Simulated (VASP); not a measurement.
# TeAs (Fm-3m) in VASP: electric field gradients with PBEsol

Aim: the electric field gradients of TeAs with PBEsol.

Program: VASP 6.6.1. These are calculated values, not measurements. Logs are shortened: lines on timing, memory, paths and dates and some standing lists are left out, and cuts for length are marked.

## 1. The cell of the first run

It takes space group Fm-3m (No. 225, cubic). Conventional cell: a = 5.935 Å, b = 5.935 Å, c = 5.935 Å, α = 90.00°, β = 90.00°, γ = 90.00°. Te (site symmetry m-3m) has 6 As at 2.97 Å within 3.9 Å. As (site symmetry m-3m) has 6 Te at 2.97 Å within 3.9 Å.

## 2. Electric field gradients, PBEsol

INCAR

```
SYSTEM = TeAs
PREC     = Accurate       ! precision mode
ENCUT    = 400            ! plane-wave cutoff, eV
EDIFF    = 1E-8           ! SCF threshold, eV
ISMEAR   = -1             ! smearing method
SIGMA    = 0.05           ! smearing width, eV
LREAL    = .False.        ! projectors in reciprocal space
LASPH    = .True.         ! aspherical terms in the spheres
NELM     = 120            ! most SCF steps
ALGO     = Normal         ! electronic algorithm
ISIF     = 2              ! what is computed and relaxed
LWAVE    = .False.        ! write WAVECAR
LCHARG   = .False.        ! write CHGCAR
GGA      = PS             ! functional
LEFG     = .True.       
NBANDS   = 12             ! bands
GGA_COMPAT= .False.
```

KPOINTS

```
Automatic mesh
0
Gamma
  9 9 9
  0 0 0
```

POSCAR

```
TeAs
1.0
    0.0000000000      2.9676670000      2.9676670000
    2.9676670000      0.0000000000      2.9676670000
    2.9676670000      2.9676670000      0.0000000000
Te As
1 1
Direct
    0.5000000000      0.5000000000      0.5000000000
    0.0000000000      0.0000000000      0.0000000000
```

Potentials or basis: VASP PAW PBE potentials, release 64 (Te, As).

Command:

```bash
cat potpaw_PBE.64/Te/POTCAR potpaw_PBE.64/As/POTCAR > POTCAR
mpirun -np 1 vasp_std > vasp.out
```

OUTCAR:

```text
SYSTEM = TeAs
   PREC = Accurate
   ENCUT = 400
   EDIFF = 1E-8
   ISMEAR = -1
   LREAL = .False.
   LASPH = .True.
   NELM = 120
   ISIF = 2
   GGA = PS

 ion  position               nearest neighbor table
   1  0.500  0.500  0.500-   2 2.97   2 2.97   2 2.97   2 2.97   2 2.97   2 2.97
   2  0.000  0.000  0.000-   1 2.97   1 2.97   1 2.97   1 2.97   1 2.97   1 2.97

  LATTYP: Found a face centered cubic cell.
 ALAT       =     5.9353340000

  Lattice vectors:

 A1 = (   0.0000000000,   2.9676670000,   2.9676670000)
 A2 = (   2.9676670000,   0.0000000000,   2.9676670000)
 A3 = (   2.9676670000,   2.9676670000,   0.0000000000)

Analysis of symmetry for initial positions (statically):
=====================================================================
 Subroutine PRICEL returns:
 Original cell was already a primitive cell.

 Routine SETGRP: Setting up the symmetry group for a
 face centered cubic supercell.

 Subroutine GETGRP returns: Found 48 space group operations
 (whereof 48 operations were pure point group operations)
 out of a pool of 48 trial point group operations.

The static configuration has the point symmetry O_h .

Analysis of symmetry for dynamics (positions and initial velocities):
=====================================================================
 Subroutine PRICEL returns:
 Original cell was already a primitive cell.

 Routine SETGRP: Setting up the symmetry group for a
 face centered cubic supercell.

 Subroutine GETGRP returns: Found 48 space group operations
 (whereof 48 operations were pure point group operations)
 out of a pool of 48 trial point group operations.

The dynamic configuration has the point symmetry O_h .

 Subroutine INISYM returns: Found 48 space group operations
 (whereof 48 operations are pure point group operations),
 and found     1 'primitive' translations

----------------------------------------------------------------------------------------

                                     Primitive cell

  volume of cell :      52.2728

  direct lattice vectors                    reciprocal lattice vectors
     0.000000000  2.967667000  2.967667000    -0.168482515  0.168482515  0.168482515
     2.967667000  0.000000000  2.967667000     0.168482515 -0.168482515  0.168482515
     2.967667000  2.967667000  0.000000000     0.168482515  0.168482515 -0.168482515

  length of vectors
[... 127 lines left out ...]
  energy without entropy =       -8.46454278  energy(sigma->0) =       -8.46976469

 E-fermi :   6.2076     XC(G=0):  -9.9180

 val. band max:        6.1529111748   @ k =  -0.3333   0.3333   0.1111
 cond. band min:       6.2566213082   @ k =  -0.4444   0.1111   0.0000
 fundamental gap:      0.1037101334
 Fermi energy:         6.2075699027

 k-point     1 :       0.0000    0.0000    0.0000
  band No.  band energies     occupation
      1      -7.9436      2.00000
      2      -0.7660      2.00000
      3       3.7084      2.00000
      4       3.7084      2.00000
      5       3.7084      2.00000
      6       8.5896      0.00000
      7       8.5896      0.00000
      8       8.5896      0.00000
      9      11.1917      0.00000
     10      11.1917      0.00000
     11      11.1917      0.00000
     12      13.2568      0.00000
[... 331 lines left out ...]
 k-point    24 :       0.4444    0.4444    0.0000
  band No.  band energies     occupation
      1      -5.7987      2.00000
      2      -3.1964      2.00000
      3       0.0447      2.00000
      4       1.8958      2.00000
      5       1.8958      2.00000
      6       8.4267      0.00000
      7      10.2540      0.00000
      8      10.2540      0.00000
      9      11.5458      0.00000
     10      15.3124      0.00000
     11      16.7330      0.00000
     12      18.1867      0.00000

 [... further k-points ...]
[... 5 lines left out ...]
  --------------------------------------------------------------------------------------
  -------------------------------------------------------------------------------------
  Total       -0.9076912     -0.9076912     -0.9076912     -0.0000000      0.0000000     -0.0000000
  in kB      -27.8210297    -27.8210297    -27.8210297     -0.0000000      0.0000000     -0.0000000
  external PRESSURE =     -27.8210297 kB  Pullay stress =       0.0000000 kB

 VOLUME and BASIS-vectors are now :
 -----------------------------------------------------------------------------
  energy-cutoff  :      400.00
  volume of cell :       52.27
      direct lattice vectors                 reciprocal lattice vectors
     0.000000000  2.967667000  2.967667000    -0.168482515  0.168482515  0.168482515
     2.967667000  0.000000000  2.967667000     0.168482515 -0.168482515  0.168482515
     2.967667000  2.967667000  0.000000000     0.168482515  0.168482515 -0.168482515

 POSITION                                       TOTAL-FORCE (eV/Angst)
 -----------------------------------------------------------------------------------
      2.96767      2.96767      2.96767         0.000000     -0.000000      0.000000
      0.00000      0.00000      0.00000        -0.000000      0.000000     -0.000000
 -----------------------------------------------------------------------------------
    total drift:                                0.000000      0.000000      0.000000

  FREE ENERGIE OF THE ION-ELECTRON SYSTEM (eV)
  ---------------------------------------------------
  free  energy   TOTEN  =        -8.4749865942 eV

  energy  without entropy=       -8.4645427785  energy(sigma->0) =       -8.46976469

 Electric field gradients (V/A^2)
---------------------------------------------------------------------
 ion       V_xx      V_yy      V_zz      V_xy      V_xz      V_yz
---------------------------------------------------------------------
   1       0.000    -0.000    -0.000     0.000     0.000     0.000
   2      -0.000     0.000     0.000    -0.000    -0.000    -0.000
---------------------------------------------------------------------

 Electric field gradients after diagonalization (V/A^2)
 (convention: |V_zz| > |V_xx| > |V_yy|)
----------------------------------------------------------------------
 ion       V_xx      V_yy      V_zz     asymmetry (V_yy - V_xx)/ V_zz
----------------------------------------------------------------------
   1      -0.000    -0.000     0.000       0.000
   2       0.000     0.000    -0.000       0.000
----------------------------------------------------------------------

           NMR quadrupolar parameters

 Cq : quadrupolar parameter    Cq=e*Q*V_zz/h
 eta: asymmetry parameters     (V_yy - V_xx)/ V_zz
 Q  : nuclear electric quadrupole moment in mb (millibarn)
----------------------------------------------------------------------
 ion       Cq(MHz)       eta       Q (mb)
----------------------------------------------------------------------
   1       0.000       0.000       1.000
   2      -0.000       0.000       1.000
----------------------------------------------------------------------
```

OSZICAR:

```text
N       E                     dE             d eps       ncg     rms          rms(c)
DAV:   1     0.220088186757E+02    0.22009E+02   -0.35488E+03   840   0.578E+02
DAV:   2    -0.715352866987E+01   -0.29162E+02   -0.27655E+02  1140   0.100E+02
DAV:   3    -0.847891561595E+01   -0.13254E+01   -0.13029E+01  1032   0.206E+01
DAV:   4    -0.849250614391E+01   -0.13591E-01   -0.13589E-01   988   0.260E+00
DAV:   5    -0.849274901536E+01   -0.24287E-03   -0.24287E-03  1028   0.351E-01    0.807E+00
DAV:   6    -0.847520932144E+01    0.17540E-01   -0.74491E-02   952   0.965E-01    0.485E+00
DAV:   7    -0.847530175207E+01   -0.92431E-04   -0.16643E-02  1036   0.612E-01    0.981E-01
DAV:   8    -0.847498627843E+01    0.31547E-03   -0.30265E-03   940   0.243E-01    0.186E-01
DAV:   9    -0.847498736760E+01   -0.10892E-05   -0.22441E-04  1028   0.957E-02    0.506E-02
DAV:  10    -0.847498658870E+01    0.77890E-06   -0.63258E-06  1000   0.160E-02    0.138E-02
DAV:  11    -0.847498645366E+01    0.13504E-06   -0.30464E-06  1000   0.733E-03    0.105E-02
DAV:  12    -0.847498656039E+01   -0.10673E-06   -0.57682E-07   952   0.392E-03    0.182E-03
DAV:  13    -0.847498659201E+01   -0.31619E-07   -0.47795E-08  1032   0.125E-03    0.905E-04
DAV:  14    -0.847498659420E+01   -0.21952E-08   -0.23370E-09   556   0.289E-04
   1 F= -.84749866E+01 E0= -.84697647E+01  d E =-.104438E-01
```

stdout:

```text
POSCAR found type information on POSCAR TeAs
 POSCAR found :  2 types and       2 ions
 scaLAPACK will be used
 -----------------------------------------------------------------------------
|                                                                             |
|                                                                             |
|     You enforced a specific xc type in the INCAR file but a different       |
|     I HOPE YOU KNOW WHAT YOU ARE DOING!                                     |
|                                                                             |
 -----------------------------------------------------------------------------

 LDA part: xc-table for (Slater+PW92), standard interpolation
 POSCAR, INCAR and KPOINTS ok, starting setup
 FFT: planning ... GRIDC
 FFT: planning ... GRID_SOFT
 FFT: planning ... GRID
 WAVECAR not read
 entering main loop
ion   1

ion   2
```

It took 8.2 s on 1 thread of Intel Xeon 6975P-C (Granite Rapids), shared host; peak memory 0.16 GiB.

What came out:

* Free energy: -8.4750 eV
* Pressure: -2.8 GPa
* Band gap on the k mesh: zero (an odd number of electrons rules out a gap without spin polarisation)
* Largest electric field gradient by atom: zero within the noise of the run

Levels at points of the mesh, in eV from the Fermi level:
| k point | band 2 | band 3 | band 4 | band 5 | band 6 | band 7 | band 8 | band 9 |
| --- | --- | --- | --- | --- | --- | --- | --- | --- |
| (0.00, 0.00, 0.00) | -6.97 | -2.50 | -2.50 | -2.50 | 2.38 | 2.38 | 2.38 | 4.98 |

Caveat: the PAW data sets were made with another functional, which shifts forces and pressure a little; spin-orbit coupling is left out, which moves the levels of the heavy elements.
